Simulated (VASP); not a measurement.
# BaS2 (C2/c) in VASP: single point with LDA

Aim: the single point of BaS2 with LDA.

Everything below comes from runs of VASP 6.6.1. Logs are shortened: lines on timing, memory, paths and dates and some standing lists are left out, and cuts for length are marked.

## 1. Starting point

The structure is monoclinic, space group C2/c (No. 15). The conventional cell has a = 8.986 Å, b = 4.635 Å, c = 8.894 Å, α = 90.00°, β = 117.87°, γ = 90.00°. Ba (site symmetry 2) is surrounded by 8 S at 3.07 to 3.18 Å. Around S (site symmetry 1) lie 1 S at 2.11 Å.

The cell comes from a database or a generator and needn't be the stable form of this composition.

## 2. Single point, LDA

File INCAR:

```
SYSTEM = BaS2
ALGO     = Normal         ! electronic algorithm
EDIFF    = 1E-6           ! SCF threshold, eV
ENCUT    = 520            ! plane-wave cutoff, eV
GGA      = CA             ! functional
ISIF     = 2              ! what is computed and relaxed
ISMEAR   = -1             ! smearing method
LASPH    = .TRUE.         ! aspherical terms in the spheres
LCHARG   = .FALSE.        ! write CHGCAR
LREAL    = .FALSE.        ! projectors in reciprocal space
LWAVE    = .FALSE.        ! write WAVECAR
NBANDS   = 31             ! bands
NELM     = 60             ! most SCF steps
PREC     = Accurate       ! precision mode
SIGMA    = 0.01           ! smearing width, eV
```

File KPOINTS:

```
k-points
0
G
  7 7 4
  0 0 0
```

File POSCAR:

```
BaS2
1.0
    4.4931975941     -2.3177134998     -0.0185294208
    4.4931975941      2.3177134998     -0.0185294208
   -4.1256408221      0.0000000000      7.8789162356
Ba S
2 4
Direct
    0.1402242690      0.8597757310      0.7500000000
    0.8597757310      0.1402242690      0.2500000000
    0.4850995472      0.1985413525      0.4776917577
    0.8014586475      0.5149004528      0.0223082423
    0.1985413525      0.4850995472      0.9776917577
    0.5149004528      0.8014586475      0.5223082423
```

Potentials or basis: VASP PAW LDA potentials, release 64 (Ba_sv, S).

The run is started by

```
$ cat potpaw_LDA.64/Ba_sv/POTCAR potpaw_LDA.64/S/POTCAR > POTCAR
$ mpirun -np 1 vasp_std > vasp.out
```

OUTCAR:

```text
SYSTEM = BaS2
   EDIFF = 1E-6
   ENCUT = 520
   GGA = CA
   ISIF = 2
   ISMEAR = -1
   LASPH = .TRUE.
   LREAL = .FALSE.
   NELM = 60
   PREC = Accurate

 ion  position               nearest neighbor table
   1  0.140  0.860  0.750-   5 3.07   6 3.07   6 3.13   5 3.13   3 3.16   4 3.16   4 3.18   3 3.18
                             2 4.63   2 4.63   2 4.72   2 4.72
   2  0.860  0.140  0.250-   3 3.07   4 3.07   4 3.13   3 3.13   6 3.16   5 3.16   6 3.18   5 3.18
                             1 4.63   1 4.63   1 4.72   1 4.72
   3  0.485  0.199  0.478-   6 2.11   2 3.07   2 3.13   1 3.16   1 3.18
   4  0.801  0.515  0.022-   5 2.11   2 3.07   2 3.13   1 3.16   1 3.18
   5  0.199  0.485  0.978-   4 2.11   1 3.07   1 3.13   2 3.16   2 3.18
   6  0.515  0.801  0.522-   3 2.11   1 3.07   1 3.13   2 3.16   2 3.18

  LATTYP: Found a base centered monoclinic cell.
 ALAT       =     8.9864716010
 B/A-ratio  =     0.5158228063
 C/A-ratio  =     0.9896786132
 COS(beta)  =    -0.4675318963

  Lattice vectors:

 A1 = (   4.4931975941,  -2.3177134998,  -0.0185294208)
 A2 = (   4.4931975941,   2.3177134998,  -0.0185294208)
 A3 = (  -4.1256408221,   0.0000000000,   7.8789162356)

Analysis of symmetry for initial positions (statically):
=====================================================================
 Subroutine PRICEL returns:
 Original cell was already a primitive cell.

 Routine SETGRP: Setting up the symmetry group for a
 base centered monoclinic supercell.

 Subroutine GETGRP returns: Found  4 space group operations
 (whereof  2 operations were pure point group operations)
 out of a pool of  4 trial point group operations.

The static configuration has the point symmetry S_2 .
 The point group associated with its full space group is C_2h.

Analysis of symmetry for dynamics (positions and initial velocities):
=====================================================================
 Subroutine PRICEL returns:
 Original cell was already a primitive cell.

 Routine SETGRP: Setting up the symmetry group for a
 base centered monoclinic supercell.

 Subroutine GETGRP returns: Found  4 space group operations
 (whereof  2 operations were pure point group operations)
 out of a pool of  4 trial point group operations.

The dynamic configuration has the point symmetry S_2 .
 The point group associated with its full space group is C_2h.

 Subroutine INISYM returns: Found  4 space group operations
 (whereof  2 operations are pure point group operations),
 and found     1 'primitive' translations

----------------------------------------------------------------------------------------

                                     Primitive cell

  volume of cell :     163.7468

  direct lattice vectors                    reciprocal lattice vectors
     4.493197594 -2.317713500 -0.018529421     0.111520142 -0.215729856  0.058395347
     4.493197594  2.317713500 -0.018529421     0.111520142  0.215729856  0.058395347
    -4.125640822  0.000000000  7.878916236     0.000524540  0.000000000  0.127195674

  length of vectors
     5.055785184  5.055785184  8.893718752     0.249772155  0.249772155  0.127196756

  position of ions in fractional coordinates (direct lattice)
     0.140224269  0.859775731  0.750000000
     0.859775731  0.140224269  0.250000000
     0.485099547  0.198541353  0.477691758
     0.801458647  0.514900453  0.022308242
     0.198541353  0.485099547  0.977691758
     0.514900453  0.801458647  0.522308242

  ion indices of the primitive-cell ions
   primitive index   ion index
                 1           1
                 2           2
                 3           3
                 4           4
                 5           5
                 6           6

----------------------------------------------------------------------------------------

 KPOINTS: k-points

Automatic generation of k-mesh.
 Grid dimensions read from file:
 generate k-points for:    7    7    4

 Generating k-lattice:

  Cartesian coordinates                     Fractional coordinates (reciprocal lattice)
     0.015931449 -0.030818551  0.008342192     0.142857143  0.000000000 -0.000000000
     0.015931449  0.030818551  0.008342192     0.000000000  0.142857143 -0.000000000
     0.000131135  0.000000000  0.031798919    -0.000000000 -0.000000000  0.250000000

  Length of vectors
     0.035681736  0.035681736  0.031799189

  Shift w.r.t. Gamma in fractional coordinates (k-lattice)
     0.000000000  0.000000000  0.000000000

 Subroutine IBZKPT returns following result:
 ===========================================

 Found     60 irreducible k-points:

 Following reciprocal coordinates:
            Coordinates               Weight
  0.000000  0.000000  0.000000      1.000000
  0.142857  0.000000 -0.000000      4.000000
  0.285714  0.000000 -0.000000      4.000000
  0.428571  0.000000 -0.000000      4.000000
  0.142857  0.142857 -0.000000      2.000000
  0.285714  0.142857 -0.000000      4.000000
[... 16 lines left out ...]
 -0.142857  0.000000  0.250000      4.000000
  0.142857  0.142857  0.250000      2.000000
 [... further k-points ...]
   k-points           NKPTS =     60   k-points in BZ     NKDIM =     60   number of bands    NBANDS=     31
   number of dos      NEDOS =    301   number of ions     NIONS =      6
   total plane-waves  NPLWV = 112000
   dimension x,y,z NGX =    40 NGY =   40 NGZ =   70
   dimension x,y,z NGXF=    80 NGYF=   80 NGZF=  140
   ions per type =               2   4
   NGX,Y,Z   is equivalent  to a cutoff of  13.15, 13.15, 13.08 a.u.
   NGXF,Y,Z  is equivalent  to a cutoff of  26.31, 26.31, 26.17 a.u.
 SYSTEM =  BaS2
   PREC   = accura    normal or accurate (medium, high low for compatibility)
   ISTART =      0    job   : 0-new  1-cont  2-samecut
   ICHARG =      2    charge: 1-file 2-atom 10-const
   ISPIN  =      1    spin polarized calculation?
   LNONCOLLINEAR =      F non collinear calculations
   LSORBIT =      F    spin-orbit coupling
   LASPH  =      T    aspherical Exc in radial PAW
   ENCUT  =  520.0 eV  38.22 Ry    6.18 a.u.   9.40  9.40 16.54*2*pi/ulx,y,z
   NELM   =     60;   NELMIN=  2; NELMDL= -5     # of ELM steps
   EDIFF  = 0.1E-05   stopping-criterion for ELM
   LREAL  =      F    real-space projection
   EDIFFG = 0.1E-04   stopping-criterion for IOM
   NSW    =      0    number of steps for IOM
   IBRION =     -1    ionic relax: 0-MD 1-quasi-New 2-CG
   NFREE  =      0    steps in history (QN), initial steepest desc. (CG)
   ISIF   =      2    stress and relaxation
   ISYM   =      2    0-nonsym 1-usesym 2-fastsym
   POTIM  = 0.5000    time-step for ionic-motion
   TEBEG  =    0.0;   TEEND  =   0.0 temperature during run
   PSTRESS=    0.0 pullay stress
   NELECT =      44.0000    total number of electrons
   NUPDOWN=      -1.0000    fix difference up-down
   EMIN   =  10.00;   EMAX   =-10.00  energy-range for DOS
   EFERMI =   0.00;   METHOD = LEGACY
   ISMEAR =    -1;   SIGMA  =   0.01  broadening in eV -4-tet -1-fermi 0-gaus
   EFERMI_NEDOS =   21; number of points for ismear=-14 and -15
   IALGO  =     38    algorithm
   IMIX   =      4    mixing-type and parameters
     AMIX     =   0.40;   BMIX     =  1.00
     AMIX_MAG =   1.60;   BMIX_MAG =  1.00
  volume/ion in A,a.u.               =      27.29       184.17
  Fermi-wavevector in a.u.,A,eV,Ry     =   1.056415  1.996336 15.184287  1.116014
  Thomas-Fermi vector in A             =   2.191650
   LORBIT       =      0    0 simple, 1 ext, 2 COOP (PROOUT), +10 PAW based schemes
   GGA     = CA    functional components
   LHFCALC =     F    Hartree Fock is set to
   AEXX    =    0.0000 exact exchange contribution
   IVDW    =     0    specifies the selected vdW correction
   LEPSILON=     F    determine dielectric tensor
   LRPA    =     F    only Hartree local field effects (RPA)
 non-spin polarized calculation
  energy-cutoff  :      520.00
  volume of cell :      163.75
 maximum number of plane-waves:      4451
 NGX is ok and might be reduce to    40
   NGX = 19   NGY = 19   NGZ = 33

 number of electron      43.9999999 magnetization

 Free energy of the ion-electron system (eV)
  ---------------------------------------------------
  ext. energy  EPLUGINS =         0.00000000
  ---------------------------------------------------
  free energy    TOTEN  =       -32.03240799 eV

  energy without entropy =      -32.03240799  energy(sigma->0) =      -32.03240799

 E-fermi :   2.8869     XC(G=0):  -9.3295

 val. band max:        2.6021897257   @ k =   0.4286   0.0000   0.2500
 cond. band min:       4.1763723889   @ k =   0.4286   0.4286  -0.0000
 fundamental gap:      1.5741826632
 Fermi energy:         2.8868877185

 k-point     1 :       0.0000    0.0000    0.0000
  band No.  band energies     occupation
      1     -23.7399      2.00000
      2     -23.7096      2.00000
      3     -11.9230      2.00000
      4     -11.4372      2.00000
      5      -9.0941      2.00000
      6      -9.0600      2.00000
[... 23 lines left out ...]
     30       7.7169      0.00000
     31       7.9317      0.00000

 k-point     2 :       0.1429    0.0000   -0.0000
  band No.  band energies     occupation
      1     -23.7350      2.00000
      2     -23.7079      2.00000
      3     -11.8416      2.00000
      4     -11.4956      2.00000
      5      -9.1521      2.00000
      6      -9.1326      2.00000
[... 23 lines left out ...]
     30       7.8052      0.00000
     31       8.2493      0.00000

 k-point     3 :       0.2857    0.0000   -0.0000
  band No.  band energies     occupation
      1     -23.7235      2.00000
      2     -23.7042      2.00000
      3     -11.7141      2.00000
      4     -11.5241      2.00000
      5      -9.3945      2.00000
      6      -9.2156      2.00000
[... 23 lines left out ...]
     30       8.1936      0.00000
     31       8.5920      0.00000

 k-point     4 :       0.4286    0.0000   -0.0000
  band No.  band energies     occupation
      1     -23.7137      2.00000
      2     -23.7019      2.00000
      3     -11.7218      2.00000
      4     -11.4066      2.00000
      5      -9.4441      2.00000
      6      -9.2769      2.00000
[... 23 lines left out ...]
     30       8.5459      0.00000
     31       8.6653      0.00000

 k-point     5 :       0.1429    0.1429   -0.0000
  band No.  band energies     occupation
      1     -23.7354      2.00000
      2     -23.7105      2.00000
      3     -11.8213      2.00000
      4     -11.4882      2.00000
      5      -9.2345      2.00000
      6      -9.0869      2.00000
[... 23 lines left out ...]
     30       7.7464      0.00000
     31       8.1997      0.00000
[... 542 lines left out ...]
     30       8.4275      0.00000
     31       8.6065      0.00000

 k-point    22 :      -0.2857   -0.0000    0.2500
  band No.  band energies     occupation
      1     -23.7236      2.00000
      2     -23.7041      2.00000
      3     -11.7113      2.00000
      4     -11.5282      2.00000
      5      -9.3852      2.00000
      6      -9.2242      2.00000
[... 23 lines left out ...]
     30       8.2651      0.00000
     31       8.3792      0.00000

 k-point    23 :      -0.1429    0.0000    0.2500
  band No.  band energies     occupation
      1     -23.7330      2.00000
      2     -23.7098      2.00000
      3     -11.8288      2.00000
      4     -11.5122      2.00000
      5      -9.1445      2.00000
      6      -9.0959      2.00000
[... 23 lines left out ...]
     30       8.1455      0.00000
     31       8.3810      0.00000

 k-point    24 :       0.1429    0.1429    0.2500
  band No.  band energies     occupation
      1     -23.7279      2.00000
      2     -23.7182      2.00000
      3     -11.6935      2.00000
      4     -11.6389      2.00000
      5      -9.1707      2.00000
      6      -9.0839      2.00000
[... 23 lines left out ...]
     30       7.9258      0.00000
     31       8.2316      0.00000

 [... further k-points ...]
[... 5 lines left out ...]
  --------------------------------------------------------------------------------------
  -------------------------------------------------------------------------------------
  Total        0.3663671      0.7171384      0.8396819      0.0000000      0.0000000      0.1465572
  in kB        3.5847105      7.0168246      8.2158489      0.0000000      0.0000000      1.4339861
  external PRESSURE =       6.2724613 kB  Pullay stress =       0.0000000 kB

 VOLUME and BASIS-vectors are now :
 -----------------------------------------------------------------------------
  energy-cutoff  :      520.00
  volume of cell :      163.75
      direct lattice vectors                 reciprocal lattice vectors
     4.493197594 -2.317713500 -0.018529421     0.111520142 -0.215729856  0.058395347
     4.493197594  2.317713500 -0.018529421     0.111520142  0.215729856  0.058395347
    -4.125640822  0.000000000  7.878916236     0.000524540  0.000000000  0.127195674

 POSITION                                       TOTAL-FORCE (eV/Angst)
 -----------------------------------------------------------------------------------
      1.39897      1.66771      5.89066        -0.000000     -0.022131     -0.000000
      3.46179     -1.66771      1.95120        -0.000000      0.022131     -0.000000
      1.10095     -0.66416      3.75103        -0.084280     -0.046224      0.021184
      5.82263     -0.66416      0.15137         0.084280     -0.046224     -0.021184
     -0.96187      0.66416      7.69048        -0.084280      0.046224      0.021184
      3.75981      0.66416      4.09083         0.084280      0.046224     -0.021184
 -----------------------------------------------------------------------------------
    total drift:                                0.000000      0.000000     -0.000000

  FREE ENERGIE OF THE ION-ELECTRON SYSTEM (eV)
  ---------------------------------------------------
  free  energy   TOTEN  =       -32.0324079902 eV

  energy  without entropy=      -32.0324079902  energy(sigma->0) =      -32.03240799
```

Run time: 4.2 min. Hardware: 1 thread of Intel Xeon Platinum 8488C (Sapphire Rapids), shared host; peak memory 0.41 GiB.

What came out:

| Property | Result |
| --- | --- |
| Free energy | -32.0324 eV |
| Pressure | 0.6 GPa |
| Largest force | 0.098 eV/Å |
| Band gap on the k mesh | 1.57 eV, indirect (least direct gap 1.66 eV) |

Forces on the atoms (eV/Å):
```
Ba   0.000 -0.022  0.000
Ba   0.000  0.022  0.000
S   -0.084 -0.046  0.021
S    0.084 -0.046 -0.021
S   -0.084  0.046  0.021
S    0.084  0.046 -0.021
```

Stress tensor (GPa, compression positive):
```
0.36 0.00 0.14
0.00 0.70 0.00
0.14 0.00 0.82
```

Levels at points of the mesh, in eV from the valence-band top:
| k point | band 18 | band 19 | band 20 | band 21 | band 22 | band 23 | band 24 | band 25 | band 26 | band 27 |
| --- | --- | --- | --- | --- | --- | --- | --- | --- | --- | --- |
| (0.00, 0.00, 0.00) | -2.37 | -1.19 | -0.90 | -0.30 | -0.21 | 2.45 | 3.38 | 3.48 | 4.01 | 4.06 |
| (0.00, 0.00, 0.50) | -2.82 | -0.76 | -0.76 | -0.53 | -0.53 | 2.58 | 2.58 | 3.99 | 3.99 | 4.88 |

Caveat: spin-orbit coupling is left out, which moves the levels of the heavy elements; an odd mesh through Γ misses points on the zone boundary, where band edges often lie.
